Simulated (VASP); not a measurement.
# TiRe (P4/mmm) in VASP: a series of runs

Runs on TiRe. Level: r2SCAN. Tasks: single point.

Program: VASP 6.6.1. These are calculated values, not measurements. Logs are shortened: lines on timing, memory, paths and dates and some standing lists are left out, and cuts for length are marked.

## Step 1: The cell of the first run

Symmetry: P4/mmm, No. 123, tetragonal system. Conventional cell: a = 2.993 Å, b = 2.993 Å, c = 3.367 Å, α = 90.00°, β = 90.00°, γ = 90.00°. Within 3.6 Å of Ti (site symmetry 4/mmm) lie 8 Re at 2.70 Å and 6 Ti at 2.99 to 3.37 Å. Re (site symmetry 4/mmm) has 8 Ti at 2.70 Å and 6 Re at 2.99 to 3.37 Å within 3.6 Å.

## Step 2: Single point, r2SCAN (strain -0.040 along x and y, +0.080 along z)

File POSCAR:

```
TiRe
1.0
    2.9932800000      0.0000000000      0.0000000000
    0.0000000000      2.9932800000      0.0000000000
    0.0000000000      0.0000000000      3.3674400000
Ti Re
1 1
Direct
    0.5000000000      0.5000000000      0.5000000000
    0.0000000000      0.0000000000      0.0000000000
```

File INCAR.step1:

```
PREC     = Accurate       # precision mode
ENCUT    = 520            # plane-wave cutoff, eV
ISMEAR   = 0              # smearing method
SIGMA    = 0.15           # smearing width, eV
LREAL    = False          # projectors in reciprocal space
LASPH    = True           # aspherical terms in the spheres
NELM     = 80             # most SCF steps
NBANDS   = 16             # bands
GGA      = PE             # functional
ALGO     = Normal         # electronic algorithm
EDIFF    = 1E-4           # SCF threshold, eV
LWAVE    = True           # write WAVECAR
LCHARG   = False          # write CHGCAR
```

File INCAR.step2:

```
PREC     = Accurate       # precision mode
ENCUT    = 520            # plane-wave cutoff, eV
EDIFF    = 1E-7           # SCF threshold, eV
ISMEAR   = 0              # smearing method
SIGMA    = 0.15           # smearing width, eV
LREAL    = False          # projectors in reciprocal space
LASPH    = True           # aspherical terms in the spheres
NELM     = 80             # most SCF steps
ALGO     = Normal         # electronic algorithm
ISIF     = 2              # what is computed and relaxed
LWAVE    = False          # write WAVECAR
LCHARG   = False          # write CHGCAR
METAGGA  = R2SCAN         # meta-GGA
LMIXTAU  = True         
NBANDS   = 16             # bands
ISTART   = 1
```

File KPOINTS:

```
Automatic mesh
0
Gamma
  16 16 16
```

Potentials or basis: VASP PAW PBE potentials, release 64 (Ti_sv, Re).

Command:

```console
$ cat potpaw_PBE.64/Ti_sv/POTCAR potpaw_PBE.64/Re/POTCAR > POTCAR
$ cp INCAR.step1 INCAR
$ mpirun -np 1 vasp_std > vasp.out
$ cp INCAR.step2 INCAR
$ mpirun -np 1 vasp_std > vasp.out
```

OUTCAR:

```text
PREC = Accurate
   ENCUT = 520
   EDIFF = 1E-7
   ISMEAR = 0
   LREAL = False
   LASPH = True
   NELM = 80
   ISIF = 2
   METAGGA = R2SCAN
   ISTART = 1

 ion  position               nearest neighbor table
   1  0.500  0.500  0.500-   2 2.70   2 2.70   2 2.70   2 2.70   2 2.70   2 2.70   2 2.70   2 2.70

   2  0.000  0.000  0.000-   1 2.70   1 2.70   1 2.70   1 2.70   1 2.70   1 2.70   1 2.70   1 2.70

  LATTYP: Found a simple tetragonal cell.
 ALAT       =     2.9932800000
 C/A-ratio  =     1.1250000000

  Lattice vectors:

 A1 = (   2.9932800000,   0.0000000000,   0.0000000000)
 A2 = (   0.0000000000,   2.9932800000,   0.0000000000)
 A3 = (   0.0000000000,   0.0000000000,   3.3674400000)

Analysis of symmetry for initial positions (statically):
=====================================================================
 Subroutine PRICEL returns:
 Original cell was already a primitive cell.

 Routine SETGRP: Setting up the symmetry group for a
 simple tetragonal supercell.

 Subroutine GETGRP returns: Found 16 space group operations
 (whereof 16 operations were pure point group operations)
 out of a pool of 16 trial point group operations.

The static configuration has the point symmetry D_4h.

Analysis of symmetry for dynamics (positions and initial velocities):
=====================================================================
 Subroutine PRICEL returns:
 Original cell was already a primitive cell.

 Routine SETGRP: Setting up the symmetry group for a
 simple tetragonal supercell.

 Subroutine GETGRP returns: Found 16 space group operations
 (whereof 16 operations were pure point group operations)
 out of a pool of 16 trial point group operations.

The dynamic configuration has the point symmetry D_4h.

 Subroutine INISYM returns: Found 16 space group operations
 (whereof 16 operations are pure point group operations),
 and found     1 'primitive' translations

----------------------------------------------------------------------------------------

                                     Primitive cell

  volume of cell :      30.1713

  direct lattice vectors                    reciprocal lattice vectors
     2.993280000  0.000000000  0.000000000     0.334081676  0.000000000  0.000000000
     0.000000000  2.993280000  0.000000000     0.000000000  0.334081676  0.000000000
     0.000000000  0.000000000  3.367440000     0.000000000  0.000000000  0.296961490

  length of vectors
     2.993280000  2.993280000  3.367440000     0.334081676  0.334081676  0.296961490

  position of ions in fractional coordinates (direct lattice)
     0.500000000  0.500000000  0.500000000
     0.000000000  0.000000000  0.000000000

  ion indices of the primitive-cell ions
   primitive index   ion index
                 1           1
                 2           2

----------------------------------------------------------------------------------------

 KPOINTS: Automatic mesh

Automatic generation of k-mesh.
 Grid dimensions read from file:
 generate k-points for:   16   16   16

 Generating k-lattice:

  Cartesian coordinates                     Fractional coordinates (reciprocal lattice)
     0.020880105  0.000000000  0.000000000     0.062500000  0.000000000  0.000000000
     0.000000000  0.020880105  0.000000000     0.000000000  0.062500000  0.000000000
     0.000000000  0.000000000  0.018560093     0.000000000  0.000000000  0.062500000

  Length of vectors
     0.020880105  0.020880105  0.018560093

  Shift w.r.t. Gamma in fractional coordinates (k-lattice)
     0.000000000  0.000000000  0.000000000

 Subroutine IBZKPT returns following result:
 ===========================================

 Found    405 irreducible k-points:

 Following reciprocal coordinates:
            Coordinates               Weight
  0.000000  0.000000  0.000000      1.000000
  0.062500  0.000000  0.000000      4.000000
  0.125000  0.000000  0.000000      4.000000
  0.187500  0.000000  0.000000      4.000000
  0.250000  0.000000  0.000000      4.000000
  0.312500  0.000000  0.000000      4.000000
[... 16 lines left out ...]
[... 43 lines left out ...]

 val. band max:        8.1583178244   @ k =   0.3125   0.0625   0.5000
 cond. band min:       8.1608724494   @ k =   0.0625   0.0625   0.4375
 fundamental gap:      0.0025546250
 Fermi energy:         8.1601165808

 k-point     1 :       0.0000    0.0000    0.0000
  band No.  band energies     occupation
      1     -50.3142      2.00000
      2     -25.5023      2.00000
      3     -25.3902      2.00000
      4     -25.3902      2.00000
      5       0.0282      2.00000
      6       3.6873      2.00000
[... 8 lines left out ...]
     15      13.1834      0.00000
     16      15.7105      0.00000

 k-point     2 :       0.0625    0.0000    0.0000
  band No.  band energies     occupation
      1     -50.3128      2.00000
      2     -25.5019      2.00000
      3     -25.4027      2.00000
      4     -25.3895      2.00000
      5       0.1257      2.00000
      6       3.7478      2.00000
[... 8 lines left out ...]
     15      13.1230      0.00000
     16      16.2468      0.00000

 k-point     3 :       0.1250    0.0000    0.0000
  band No.  band energies     occupation
      1     -50.3090      2.00000
      2     -25.5008      2.00000
      3     -25.4382      2.00000
      4     -25.3877      2.00000
      5       0.4112      2.00000
      6       3.9168      2.00000
[... 8 lines left out ...]
     15      12.9464      0.00000
     16      17.3612      0.00000

 k-point     4 :       0.1875    0.0000    0.0000
  band No.  band energies     occupation
      1     -50.3031      2.00000
      2     -25.4991      2.00000
      3     -25.4910      2.00000
      4     -25.3849      2.00000
      5       0.8637      2.00000
      6       4.1727      2.00000
[... 8 lines left out ...]
     15      12.6673      0.00000
     16      16.9851      0.00000
[... 324 lines left out ...]
 k-point    22 :       0.3750    0.1250    0.0000
  band No.  band energies     occupation
      1     -50.2794      2.00000
      2     -25.6573      2.00000
      3     -25.4882      2.00000
      4     -25.4171      2.00000
      5       3.0169      2.00000
      6       5.2700      2.00000
[... 8 lines left out ...]
     15      12.3435      0.00000
     16      14.4817      0.00000

 k-point    23 :       0.4375    0.1250    0.0000
  band No.  band energies     occupation
      1     -50.2757      2.00000
      2     -25.6907      2.00000
      3     -25.4866      2.00000
      4     -25.4146      2.00000
      5       3.5330      2.00000
      6       5.3204      2.00000
[... 8 lines left out ...]
     15      12.6757      0.00000
     16      13.7211      0.00000

 k-point    24 :       0.5000    0.1250    0.0000
  band No.  band energies     occupation
      1     -50.2743      2.00000
      2     -25.7024      2.00000
      3     -25.4861      2.00000
      4     -25.4137      2.00000
      5       3.7557      2.00000
      6       5.2643      2.00000
[... 8 lines left out ...]
     15      12.9235      0.00000
     16      13.3214      0.00000

 [... further k-points ...]

------------------------ aborting loop because EDIFF is reached ----------------------------------------

  FORCE on cell =-STRESS in cart. coord.  units (eV):
  Direction    XX          YY          ZZ          XY          YZ          ZX
  --------------------------------------------------------------------------------------
  -------------------------------------------------------------------------------------
  Total        1.3539465      1.3539465     -2.6817725      0.0000000      0.0000000      0.0000000
  in kB       71.8981188     71.8981188   -142.4091745      0.0000000      0.0000000      0.0000000
  external PRESSURE =       0.4623544 kB  Pullay stress =       0.0000000 kB

 VOLUME and BASIS-vectors are now :
 -----------------------------------------------------------------------------
  energy-cutoff  :      520.00
  volume of cell :       30.17
      direct lattice vectors                 reciprocal lattice vectors
     2.993280000  0.000000000  0.000000000     0.334081676  0.000000000  0.000000000
     0.000000000  2.993280000  0.000000000     0.000000000  0.334081676  0.000000000
     0.000000000  0.000000000  3.367440000     0.000000000  0.000000000  0.296961490

 POSITION                                       TOTAL-FORCE (eV/Angst)
 -----------------------------------------------------------------------------------
      1.49664      1.49664      1.68372         0.000000      0.000000      0.000000
      0.00000      0.00000      0.00000         0.000000      0.000000      0.000000
 -----------------------------------------------------------------------------------
    total drift:                                0.000000      0.000000     -0.000000

  FREE ENERGIE OF THE ION-ELECTRON SYSTEM (eV)
  ---------------------------------------------------
  free  energy   TOTEN  =       -66.1454553172 eV

  energy  without entropy=      -66.1279007739  energy(sigma->0) =      -66.13667805
```

Wall time 7.8 min (1 thread of AMD EPYC 9R45 (Zen 5), shared host); peak memory 0.3 GiB.

What came out:

```
Free energy            : -66.1455 eV
Pressure               : 0.0 GPa
Band gap on the k mesh : zero (an odd number of electrons rules out a gap without spin polarisation)
```

Caveat: the cell differs from its parent crystal (strain -0.040 along x and y, +0.080 along z); the stress differs along the axes, from -14 to 7 GPa; the PAW data sets were made with another functional, which shifts forces and pressure a little; spin-orbit coupling is left out, which moves the levels of the heavy elements.

## Step 3: Single point, r2SCAN (strain +0.040 along x and y, -0.080 along z)

File POSCAR:

```
TiRe
1.0
    3.2427200000      0.0000000000      0.0000000000
    0.0000000000      3.2427200000      0.0000000000
    0.0000000000      0.0000000000      2.8685600000
Ti Re
1 1
Direct
    0.5000000000      0.5000000000      0.5000000000
    0.0000000000      0.0000000000      0.0000000000
```

File INCAR.step1:

```
SYSTEM = TiRe
PREC = Accurate ; ENCUT = 520
ISMEAR = 0 ; SIGMA = 0.15
LREAL = .FALSE. ; LASPH = .TRUE.
NELM = 100 ; NBANDS = 16
GGA = PE ; ALGO = Normal
EDIFF = 1E-4 ; LWAVE = .TRUE.
LCHARG = .FALSE.
```

File INCAR.step2:

```
SYSTEM = TiRe
PREC = Accurate ; ENCUT = 520
EDIFF = 1E-6 ; ISMEAR = 0
SIGMA = 0.15 ; LREAL = .FALSE.
LASPH = .TRUE. ; NELM = 100
ALGO = Normal ; ISIF = 2
LWAVE = .FALSE. ; LCHARG = .FALSE.
METAGGA = R2SCAN ; LMIXTAU = .TRUE.
NBANDS = 16 ; ISTART = 1
```

File KPOINTS:

```
regular mesh
0
G
  16 16 16
  0 0 0
```

Potentials or basis: VASP PAW PBE potentials, release 64 (Ti_sv, Re).

Command:

```console
$ cat potpaw_PBE.64/Ti_sv/POTCAR potpaw_PBE.64/Re/POTCAR > POTCAR
$ cp INCAR.step1 INCAR
$ mpirun -np 1 vasp_std > vasp.out
$ cp INCAR.step2 INCAR
$ mpirun -np 1 vasp_std > vasp.out
```

It took 5.2 min on 1 thread of AMD EPYC 9R45 (Zen 5), shared host; peak memory 0.3 GiB.

It converged, with:

```yaml
Free_energy: -66.1208 eV
Pressure: 0.8 GPa
Band_gap_on_the_k_mesh: zero (an odd number of electrons rules out a gap without spin polarisation)
```

Stress tensor (GPa, compression positive):
```
-7.25  0.00  0.00
 0.00 -7.25  0.00
 0.00  0.00 17.02
```

Levels at points of the mesh, in eV from the Fermi level:
| k point | band 6 | band 7 | band 8 | band 9 | band 10 | band 11 | band 12 | band 13 | band 14 | band 15 |
| --- | --- | --- | --- | --- | --- | --- | --- | --- | --- | --- |
| (0.00, 0.00, 0.00) | -4.56 | -4.38 | -1.05 | 0.47 | 0.47 | 2.09 | 3.76 | 4.74 | 4.74 | 5.03 |
| (0.50, 0.00, 0.00) | -3.12 | -2.83 | -0.78 | -0.24 | 0.56 | 1.17 | 1.78 | 2.17 | 2.80 | 3.00 |
| (0.50, 0.50, 0.00) | -4.47 | -1.05 | -1.05 | 0.76 | 0.76 | 1.25 | 2.20 | 2.44 | 3.53 | 5.26 |
| (0.00, 0.00, 0.50) | -2.35 | -2.11 | -1.14 | -1.14 | 0.20 | 0.92 | 0.92 | 0.93 | 2.45 | 5.62 |
| (0.50, 0.00, 0.50) | -4.70 | -2.78 | -2.57 | 1.84 | 1.85 | 2.31 | 3.27 | 4.28 | 4.48 | 5.31 |
| (0.50, 0.50, 0.50) | -3.18 | -2.39 | -1.08 | -1.08 | -0.41 | 2.75 | 3.43 | 3.72 | 4.15 | 8.99 |

Caveat: the cell differs from its parent crystal (strain +0.040 along x and y, -0.080 along z); the stress differs along the axes, from -7 to 17 GPa; the PAW data sets were made with another functional, which shifts forces and pressure a little; spin-orbit coupling is left out, which moves the levels of the heavy elements.

## Step 4: Single point, r2SCAN (strain -0.080 along x and y, +0.040 along z)

File POSCAR:

```
TiRe
1.0
    2.8685600000      0.0000000000      0.0000000000
    0.0000000000      2.8685600000      0.0000000000
    0.0000000000      0.0000000000      3.2427200000
Ti Re
1 1
Direct
    0.5000000000      0.5000000000      0.5000000000
    0.0000000000      0.0000000000      0.0000000000
```

File INCAR.step1:

```
ALGO = Normal
EDIFF = 1E-4
ENCUT = 520
GGA = PE
ISMEAR = 0
LASPH = T
LCHARG = F
LREAL = F
LWAVE = T
NBANDS = 16
NELM = 60
PREC = Accurate
SIGMA = 0.15
```

File INCAR.step2:

```
ALGO = Normal
EDIFF = 1E-6
ENCUT = 520
ISIF = 2
ISMEAR = 0
ISTART = 1
LASPH = T
LCHARG = F
LMIXTAU = T
LREAL = F
LWAVE = F
METAGGA = R2SCAN
NBANDS = 16
NELM = 60
PREC = Accurate
SIGMA = 0.15
```

File KPOINTS:

```
k-points
0
Gamma
  16 16 16
```

Command:

```console
$ cat potpaw_PBE.64/Ti_sv/POTCAR potpaw_PBE.64/Re/POTCAR > POTCAR
$ cp INCAR.step1 INCAR
$ mpirun -np 1 vasp_std > vasp.out
$ cp INCAR.step2 INCAR
$ mpirun -np 1 vasp_std > vasp.out
```

Run time: 5.1 min. Hardware: 1 thread of Intel Xeon Platinum 8488C (Sapphire Rapids), shared host; peak memory 0.3 GiB.

It converged, with:

```yaml
Free_energy: -65.7515 eV
Pressure: 38.2 GPa
Band_gap_on_the_k_mesh: zero (an odd number of electrons rules out a gap without spin polarisation)
```

Stress tensor (GPa, compression positive):
```
48.59  0.00  0.00
 0.00 48.59  0.00
 0.00  0.00 17.55
```

Levels at points of the mesh, in eV from the Fermi level:
```tsv
k point	band 8	band 9	band 10	band 11	band 12	band 13
(0.00, 0.00, 0.00)	-0.55	-0.55	0.92	2.46	4.13	5.42
(0.50, 0.00, 0.00)	-1.46	-0.27	-0.15	0.78	1.53	1.84
(0.50, 0.50, 0.00)	-3.66	2.82	2.82	4.34	4.51	4.71
(0.00, 0.00, 0.50)	-0.60	0.23	0.23	2.07	2.07	2.33
(0.50, 0.00, 0.50)	-1.87	1.49	1.65	1.70	2.72	4.16
(0.50, 0.50, 0.50)	-1.43	-0.70	-0.70	2.96	4.09	4.58
```

Caveat: the cell differs from its parent crystal (strain -0.080 along x and y, +0.040 along z); the stress differs along the axes, from 18 to 49 GPa; the PAW data sets were made with another functional, which shifts forces and pressure a little; spin-orbit coupling is left out, which moves the levels of the heavy elements.

## Step 5: Single point, r2SCAN (strain -0.080 along x and y, +0.080 along z)

Changes to POSCAR since step 4:

```diff
@@ -4,3 +4,3 @@
     0.0000000000      2.8685600000      0.0000000000
-    0.0000000000      0.0000000000      3.2427200000
+    0.0000000000      0.0000000000      3.3674400000
 Ti Re
```

File INCAR.step1:

```
SYSTEM = TiRe
ALGO     = Normal         ! electronic algorithm
EDIFF    = 1E-4           ! SCF threshold, eV
ENCUT    = 520            ! plane-wave cutoff, eV
GGA      = PE             ! functional
ISMEAR   = 0              ! smearing method
LASPH    = .True.         ! aspherical terms in the spheres
LCHARG   = .False.        ! write CHGCAR
LREAL    = .False.        ! projectors in reciprocal space
LWAVE    = .True.         ! write WAVECAR
NBANDS   = 16             ! bands
NELM     = 60             ! most SCF steps
PREC     = Accurate       ! precision mode
SIGMA    = 0.15           ! smearing width, eV
```

File INCAR.step2:

```
SYSTEM = TiRe
ALGO     = Normal         ! electronic algorithm
EDIFF    = 1E-7           ! SCF threshold, eV
ENCUT    = 520            ! plane-wave cutoff, eV
ISIF     = 2              ! what is computed and relaxed
ISMEAR   = 0              ! smearing method
ISTART   = 1            
LASPH    = .True.         ! aspherical terms in the spheres
LCHARG   = .False.        ! write CHGCAR
LMIXTAU  = .True.       
LREAL    = .False.        ! projectors in reciprocal space
LWAVE    = .False.        ! write WAVECAR
METAGGA  = R2SCAN         ! meta-GGA
NBANDS   = 16             ! bands
NELM     = 60             ! most SCF steps
PREC     = Accurate       ! precision mode
SIGMA    = 0.15           ! smearing width, eV
```

File KPOINTS:

```
k-points
0
Gamma
  16 16 16
  0 0 0
```

Command:

```console
$ cat potpaw_PBE.64/Ti_sv/POTCAR potpaw_PBE.64/Re/POTCAR > POTCAR
$ cp INCAR.step1 INCAR
$ mpirun -np 1 vasp_std > vasp.out
$ cp INCAR.step2 INCAR
$ mpirun -np 1 vasp_std > vasp.out
```

It took 7.2 min on 1 thread of Intel Xeon Platinum 8488C (Sapphire Rapids), shared host; peak memory 0.32 GiB.

It converged, with:

```
Free energy            : -65.8149 eV
Pressure               : 25.9 GPa
Band gap on the k mesh : zero (an odd number of electrons rules out a gap without spin polarisation)
```

Stress tensor (GPa, compression positive):
```
37.56  0.00  0.00
 0.00 37.56  0.00
 0.00  0.00  2.68
```

Levels at points of the mesh, in eV from the Fermi level:
| k point | band 6 | band 7 | band 8 | band 9 | band 10 | band 11 | band 12 | band 13 | band 14 | band 15 |
| --- | --- | --- | --- | --- | --- | --- | --- | --- | --- | --- |
| (0.00, 0.00, 0.00) | -5.22 | -4.87 | -0.56 | -0.56 | 1.21 | 2.05 | 4.00 | 5.10 | 5.53 | 5.53 |
| (0.50, 0.00, 0.00) | -2.73 | -2.57 | -1.71 | -0.17 | -0.06 | 0.52 | 1.46 | 1.84 | 2.87 | 5.63 |
| (0.50, 0.50, 0.00) | -5.09 | -3.73 | -3.73 | 2.81 | 2.81 | 4.42 | 4.52 | 4.70 | 4.77 | 6.14 |
| (0.00, 0.00, 0.50) | -3.51 | -3.49 | -0.58 | 0.36 | 0.36 | 1.78 | 2.11 | 2.11 | 2.42 | 3.42 |
| (0.50, 0.00, 0.50) | -4.99 | -1.77 | -1.54 | 0.93 | 1.38 | 1.41 | 2.28 | 4.16 | 4.54 | 5.68 |
| (0.50, 0.50, 0.50) | -2.83 | -2.83 | -1.55 | -0.67 | -0.67 | 2.49 | 3.75 | 4.58 | 4.80 | 10.35 |

Caveat: the cell differs from its parent crystal (strain -0.080 along x and y, +0.080 along z); the stress differs along the axes, from 3 to 38 GPa; the PAW data sets were made with another functional, which shifts forces and pressure a little; spin-orbit coupling is left out, which moves the levels of the heavy elements.

## Step 6: Overview

| cell | gap on the mesh (eV) | pressure (GPa) |
| --- | --- | --- |
| a = 2.993, b = 2.993, c = 3.367 Å, 2 atoms | none | 0.0 |
| a = 3.243, b = 3.243, c = 2.869 Å, 2 atoms | none | 0.8 |
| a = 2.869, b = 2.869, c = 3.243 Å, 2 atoms | none | 38.2 |
| a = 2.869, b = 2.869, c = 3.367 Å, 2 atoms | none | 25.9 |

Alike in all rows: task single point; level r2SCAN; potentials or basis VASP PAW PBE potentials, release 64 (Ti_sv, Re); no spin polarisation; k mesh 16 × 16 × 16; cutoff (eV) 520; smearing gaussian 0.15 eV.

Caveats: the PAW data sets were made with another functional, which shifts forces and pressure a little; spin-orbit coupling is left out, which moves the levels of the heavy elements; the stress differs along the axes, from -14 to 7 GPa (at least some runs); the stress differs along the axes, from -7 to 17 GPa (at least some runs); the stress differs along the axes, from 18 to 49 GPa (at least some runs); the stress differs along the axes, from 3 to 38 GPa (at least some runs).

Total energies depend on the potentials used, so only differences within one code and one set of settings carry meaning.
